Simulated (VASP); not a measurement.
# SrSi (Cmcm) in VASP: a series of runs

SrSi is run at these levels: BLYP, PBEsol, LDA; tasks: single point.

Everything below comes from runs of VASP 6.6.1. Logs are shortened: lines on timing, memory, paths and dates and some standing lists are left out, and cuts for length are marked.

## 1. The cell of the first run

The structure is orthorhombic, space group Cmcm (No. 63). Conventional cell: a = 4.830 Å, b = 11.330 Å, c = 4.040 Å, α = 90.00°, β = 90.00°, γ = 90.00°. Within 4.3 Å of Sr (site symmetry m2m) lie 7 Si at 3.26 to 3.36 Å and 8 Sr at 3.76 to 4.04 Å. Within 3.4 Å of Si (site symmetry m2m) lie 2 Si at 2.51 Å and 7 Sr at 3.26 to 3.36 Å.

## 2. Single point, BLYP

INCAR

```
PREC = Accurate
ENCUT = 500
EDIFF = 1E-6
ISMEAR = -1
SIGMA = 0.01
LREAL = F
LASPH = T
NELM = 120
ALGO = Normal
ISIF = 2
LWAVE = F
LCHARG = F
GGA = B5
ALDAX = 1.0
AGGAX = 1.0
AGGAC = 1.0
ALDAC = 0.0
NBANDS = 22
GGA_COMPAT = F
```

KPOINTS

```
Automatic mesh
0
Gamma
  3 3 3
```

POSCAR

```
SrSi
1.0
    2.4150000000     -5.6650000000      0.0000000000
    2.4150000000      5.6650000000      0.0000000000
    0.0000000000      0.0000000000      4.0400000000
Sr Si
2 2
Direct
    0.6400000000      0.3600000000      0.7500000000
    0.3600000000      0.6400000000      0.2500000000
    0.9340000000      0.0660000000      0.7500000000
    0.0660000000      0.9340000000      0.2500000000
```

Potentials or basis: VASP PAW PBE potentials, release 64 (Sr_sv, Si).

The run is started by

```console
cat potpaw_PBE.64/Sr_sv/POTCAR potpaw_PBE.64/Si/POTCAR > POTCAR
mpirun -np 1 vasp_std > vasp.out
```

OUTCAR:

```text
PREC = Accurate
   ENCUT = 500
   EDIFF = 1E-6
   ISMEAR = -1
   LREAL = F
   LASPH = T
   NELM = 120
   ISIF = 2
   GGA = B5

 ion  position               nearest neighbor table
   1  0.640  0.360  0.750-   4 3.26   4 3.26   4 3.26   4 3.26   3 3.33   3 3.36   3 3.36   2 3.76
                             2 3.76   2 4.02   2 4.02   2 4.02   2 4.02
   2  0.360  0.640  0.250-   3 3.26   3 3.26   3 3.26   3 3.26   4 3.33   4 3.36   4 3.36   1 3.76
                             1 3.76   1 4.02   1 4.02   1 4.02   1 4.02
   3  0.934  0.066  0.750-   4 2.51   4 2.51   2 3.26   2 3.26   2 3.26   2 3.26   1 3.33   1 3.36
                             1 3.36
   4  0.066  0.934  0.250-   3 2.51   3 2.51   1 3.26   1 3.26   1 3.26   1 3.26   2 3.33   2 3.36
                             2 3.36

  LATTYP: Found a base centered orthorhombic cell.
 ALAT       =     4.8300000000
 B/A-ratio  =     2.3457556936
 C/A-ratio  =     0.8364389234

  Lattice vectors:

 A1 = (   2.4150000000,  -5.6650000000,   0.0000000000)
 A2 = (   2.4150000000,   5.6650000000,   0.0000000000)
 A3 = (   0.0000000000,   0.0000000000,   4.0400000000)

Analysis of symmetry for initial positions (statically):
=====================================================================
 Subroutine PRICEL returns:
 Original cell was already a primitive cell.

 Routine SETGRP: Setting up the symmetry group for a
 base centered orthorhombic supercell.

 Subroutine GETGRP returns: Found  8 space group operations
 (whereof  4 operations were pure point group operations)
 out of a pool of  8 trial point group operations.

The static configuration has the point symmetry C_2h.
 The point group associated with its full space group is D_2h.

Analysis of symmetry for dynamics (positions and initial velocities):
=====================================================================
 Subroutine PRICEL returns:
 Original cell was already a primitive cell.

 Routine SETGRP: Setting up the symmetry group for a
 base centered orthorhombic supercell.

 Subroutine GETGRP returns: Found  8 space group operations
 (whereof  4 operations were pure point group operations)
 out of a pool of  8 trial point group operations.

The dynamic configuration has the point symmetry C_2h.
 The point group associated with its full space group is D_2h.

 Subroutine INISYM returns: Found  8 space group operations
 (whereof  4 operations are pure point group operations),
 and found     1 'primitive' translations

----------------------------------------------------------------------------------------

                                     Primitive cell

  volume of cell :     110.5423

  direct lattice vectors                    reciprocal lattice vectors
     2.415000000 -5.665000000  0.000000000     0.207039337 -0.088261253  0.000000000
     2.415000000  5.665000000  0.000000000     0.207039337  0.088261253  0.000000000
     0.000000000  0.000000000  4.040000000     0.000000000  0.000000000  0.247524752

  length of vectors
     6.158283040  6.158283040  4.040000000     0.225067403  0.225067403  0.247524752

  position of ions in fractional coordinates (direct lattice)
     0.640000000  0.360000000  0.750000000
     0.360000000  0.640000000  0.250000000
     0.934000000  0.066000000  0.750000000
     0.066000000  0.934000000  0.250000000

  ion indices of the primitive-cell ions
   primitive index   ion index
                 1           1
                 2           2
                 3           3
                 4           4

----------------------------------------------------------------------------------------

 KPOINTS: Automatic mesh

Automatic generation of k-mesh.
 Grid dimensions read from file:
 generate k-points for:    3    3    3

 Generating k-lattice:

  Cartesian coordinates                     Fractional coordinates (reciprocal lattice)
     0.069013112 -0.029420418  0.000000000     0.333333333 -0.000000000  0.000000000
     0.069013112  0.029420418  0.000000000    -0.000000000  0.333333333  0.000000000
     0.000000000  0.000000000  0.082508251     0.000000000  0.000000000  0.333333333

  Length of vectors
     0.075022468  0.075022468  0.082508251

  Shift w.r.t. Gamma in fractional coordinates (k-lattice)
     0.000000000  0.000000000  0.000000000

 Subroutine IBZKPT returns following result:
 ===========================================

 Found      8 irreducible k-points:

 Following reciprocal coordinates:
            Coordinates               Weight
  0.000000  0.000000  0.000000      1.000000
  0.333333  0.000000  0.000000      4.000000
  0.333333  0.333333  0.000000      2.000000
 -0.333333  0.333333  0.000000      2.000000
  0.000000  0.000000  0.333333      2.000000
  0.333333  0.000000  0.333333      8.000000
  0.333333  0.333333  0.333333      4.000000
 -0.333333  0.333333  0.333333      4.000000
   k-points           NKPTS =      8   k-points in BZ     NKDIM =      8   number of bands    NBANDS=     22
   number of dos      NEDOS =    301   number of ions     NIONS =      4
   total plane-waves  NPLWV =  69120
   dimension x,y,z NGX =    48 NGY =   48 NGZ =   30
   dimension x,y,z NGXF=    96 NGYF=   96 NGZF=   60
   ions per type =               2   2
   NGX,Y,Z   is equivalent  to a cutoff of  12.96, 12.96, 12.34 a.u.
   NGXF,Y,Z  is equivalent  to a cutoff of  25.92, 25.92, 24.69 a.u.
 SYSTEM =  unknown system
   PREC   = accura    normal or accurate (medium, high low for compatibility)
   ISTART =      0    job   : 0-new  1-cont  2-samecut
   ICHARG =      2    charge: 1-file 2-atom 10-const
   ISPIN  =      1    spin polarized calculation?
   LNONCOLLINEAR =      F non collinear calculations
   LSORBIT =      F    spin-orbit coupling
   LASPH  =      T    aspherical Exc in radial PAW
   ENCUT  =  500.0 eV  36.75 Ry    6.06 a.u.  11.23 11.23  7.37*2*pi/ulx,y,z
   NELM   =    120;   NELMIN=  2; NELMDL= -5     # of ELM steps
   EDIFF  = 0.1E-05   stopping-criterion for ELM
   LREAL  =      F    real-space projection
   EDIFFG = 0.1E-04   stopping-criterion for IOM
   NSW    =      0    number of steps for IOM
   IBRION =     -1    ionic relax: 0-MD 1-quasi-New 2-CG
   NFREE  =      0    steps in history (QN), initial steepest desc. (CG)
   ISIF   =      2    stress and relaxation
   ISYM   =      2    0-nonsym 1-usesym 2-fastsym
   POTIM  = 0.5000    time-step for ionic-motion
   TEBEG  =    0.0;   TEEND  =   0.0 temperature during run
   PSTRESS=    0.0 pullay stress
   NELECT =      28.0000    total number of electrons
   NUPDOWN=      -1.0000    fix difference up-down
   EMIN   =  10.00;   EMAX   =-10.00  energy-range for DOS
   EFERMI =   0.00;   METHOD = LEGACY
   ISMEAR =    -1;   SIGMA  =   0.01  broadening in eV -4-tet -1-fermi 0-gaus
   EFERMI_NEDOS =   21; number of points for ismear=-14 and -15
   IALGO  =     38    algorithm
   IMIX   =      4    mixing-type and parameters
     AMIX     =   0.40;   BMIX     =  1.00
     AMIX_MAG =   1.60;   BMIX_MAG =  1.00
  volume/ion in A,a.u.               =      27.64       186.49
  Fermi-wavevector in a.u.,A,eV,Ry     =   1.035821  1.957418 14.598032  1.072925
  Thomas-Fermi vector in A             =   2.170182
   LORBIT       =      0    0 simple, 1 ext, 2 COOP (PROOUT), +10 PAW based schemes
   GGA     = B5    functional components
   LHFCALC =     F    Hartree Fock is set to
   AEXX    =    0.0000 exact exchange contribution
   IVDW    =     0    specifies the selected vdW correction
   LEPSILON=     F    determine dielectric tensor
   LRPA    =     F    only Hartree local field effects (RPA)
 non-spin polarized calculation
  energy-cutoff  :      500.00
  volume of cell :      110.54
 maximum number of plane-waves:      2831
 NGX is ok and might be reduce to    48
   NGX = 23   NGY = 23   NGZ = 15

 number of electron      28.0000000 magnetization

 Free energy of the ion-electron system (eV)
  ---------------------------------------------------
  ext. energy  EPLUGINS =         0.00000000
  ---------------------------------------------------
  free energy    TOTEN  =       -13.10645415 eV

  energy without entropy =      -13.10624984  energy(sigma->0) =      -13.10635200

 E-fermi :   4.5291     XC(G=0):  -8.4757

 val. band max:        4.4850785505   @ k =  -0.3333   0.3333   0.0000
 cond. band min:       4.5726985583   @ k =   0.0000   0.0000   0.3333
 fundamental gap:      0.0876200078
 Fermi energy:         4.5291401775

 k-point     1 :       0.0000    0.0000    0.0000
  band No.  band energies     occupation
      1     -31.0826      2.00000
      2     -31.0348      2.00000
      3     -13.4020      2.00000
      4     -13.2005      2.00000
      5     -13.1336      2.00000
      6     -13.1156      2.00000
[... 14 lines left out ...]
     21       8.4638      0.00000
     22       8.5530      0.00000

 k-point     2 :       0.3333    0.0000    0.0000
  band No.  band energies     occupation
      1     -31.0739      2.00000
      2     -31.0418      2.00000
      3     -13.3809      2.00000
      4     -13.2748      2.00000
      5     -13.1514      2.00000
      6     -13.0883      2.00000
[... 14 lines left out ...]
     21       8.5350      0.00000
     22       8.9493      0.00000

 k-point     3 :       0.3333    0.3333    0.0000
  band No.  band energies     occupation
      1     -31.0646      2.00000
      2     -31.0512      2.00000
      3     -13.3808      2.00000
      4     -13.2150      2.00000
      5     -13.2053      2.00000
      6     -13.0592      2.00000
[... 14 lines left out ...]
     21       8.8628      0.00000
     22       8.8874      0.00000

 k-point     4 :      -0.3333    0.3333    0.0000
  band No.  band energies     occupation
      1     -31.0707      2.00000
      2     -31.0467      2.00000
      3     -13.3347      2.00000
      4     -13.2430      2.00000
      5     -13.1185      2.00000
      6     -13.0905      2.00000
[... 14 lines left out ...]
     21       7.9445      0.00000
     22       9.1854      0.00000

 k-point     5 :       0.0000    0.0000    0.3333
  band No.  band energies     occupation
      1     -31.0628      2.00000
      2     -31.0388      2.00000
      3     -13.2987      2.00000
      4     -13.2351      2.00000
      5     -13.1639      2.00000
      6     -13.1619      2.00000
[... 14 lines left out ...]
     21       9.3267      0.00000
     22       9.6879      0.00000

 k-point     6 :       0.3333    0.0000    0.3333
  band No.  band energies     occupation
      1     -31.0580      2.00000
      2     -31.0420      2.00000
      3     -13.3178      2.00000
      4     -13.2815      2.00000
      5     -13.2174      2.00000
      6     -13.1539      2.00000
[... 14 lines left out ...]
     21       9.2401      0.00000
     22       9.3360      0.00000

 k-point     7 :       0.3333    0.3333    0.3333
  band No.  band energies     occupation
      1     -31.0533      2.00000
      2     -31.0467      2.00000
      3     -13.3351      2.00000
      4     -13.3149      2.00000
      5     -13.2434      2.00000
      6     -13.1262      2.00000
[... 14 lines left out ...]
     21       9.3679      0.00000
     22       9.3714      0.00000

 k-point     8 :      -0.3333    0.3333    0.3333
  band No.  band energies     occupation
      1     -31.0568      2.00000
      2     -31.0447      2.00000
      3     -13.3675      2.00000
      4     -13.2976      2.00000
      5     -13.1857      2.00000
      6     -13.1090      2.00000
[... 14 lines left out ...]
     21       8.3734      0.00000
     22       9.2643      0.00000

------------------------ aborting loop because EDIFF is reached ----------------------------------------

  FORCE on cell =-STRESS in cart. coord.  units (eV):
  Direction    XX          YY          ZZ          XY          YZ          ZX
  --------------------------------------------------------------------------------------
  -------------------------------------------------------------------------------------
  Total        1.4744184      0.4150393      2.6869487      0.0000000      0.0000000      0.0000000
  in kB       21.3699203      6.0154955     38.9440895      0.0000000      0.0000000      0.0000000
  external PRESSURE =      22.1098351 kB  Pullay stress =       0.0000000 kB

 VOLUME and BASIS-vectors are now :
 -----------------------------------------------------------------------------
  energy-cutoff  :      500.00
  volume of cell :      110.54
      direct lattice vectors                 reciprocal lattice vectors
     2.415000000 -5.665000000  0.000000000     0.207039337 -0.088261253  0.000000000
     2.415000000  5.665000000  0.000000000     0.207039337  0.088261253  0.000000000
     0.000000000  0.000000000  4.040000000     0.000000000  0.000000000  0.247524752

 POSITION                                       TOTAL-FORCE (eV/Angst)
 -----------------------------------------------------------------------------------
      2.41500     -1.58620      3.03000         0.000000      0.157300     -0.000000
      2.41500      1.58620      1.01000         0.000000     -0.157300     -0.000000
      2.41500     -4.91722      3.03000         0.000000     -0.242939      0.000000
      2.41500      4.91722      1.01000         0.000000      0.242939     -0.000000
 -----------------------------------------------------------------------------------
    total drift:                                0.000000      0.000000     -0.000000

  FREE ENERGIE OF THE ION-ELECTRON SYSTEM (eV)
  ---------------------------------------------------
  free  energy   TOTEN  =       -13.1064541503 eV

  energy  without entropy=      -13.1062498405  energy(sigma->0) =      -13.10635200
```

Run time: 90 s. Hardware: 1 thread of Intel Xeon 8259CL, shared host; peak memory 0.21 GiB.

What came out:

| Item | Value |
| --- | --- |
| Free energy | -13.1065 eV |
| Pressure | 2.2 GPa |
| Largest force | 0.243 eV/Å |
| Band gap on the k mesh | 0.09 eV (least direct gap 0.60 eV) |

Forces on the atoms (eV/Å):
```
Sr   0.000  0.157  0.000
Sr   0.000 -0.157  0.000
Si   0.000 -0.243  0.000
Si   0.000  0.243  0.000
```

Levels at points of the mesh, in eV from the valence-band top:
| k point | band 11 | band 12 | band 13 | band 14 | band 15 | band 16 | band 17 | band 18 |
| --- | --- | --- | --- | --- | --- | --- | --- | --- |
| (0.00, 0.00, 0.00) | -1.95 | -1.85 | -1.39 | -0.02 | 1.21 | 1.40 | 2.79 | 3.12 |

Caveat: the k points lie up to 0.52 Å⁻¹ apart; the PAW data sets were made with another functional, which shifts forces and pressure a little.

[end of part 1 of 2]
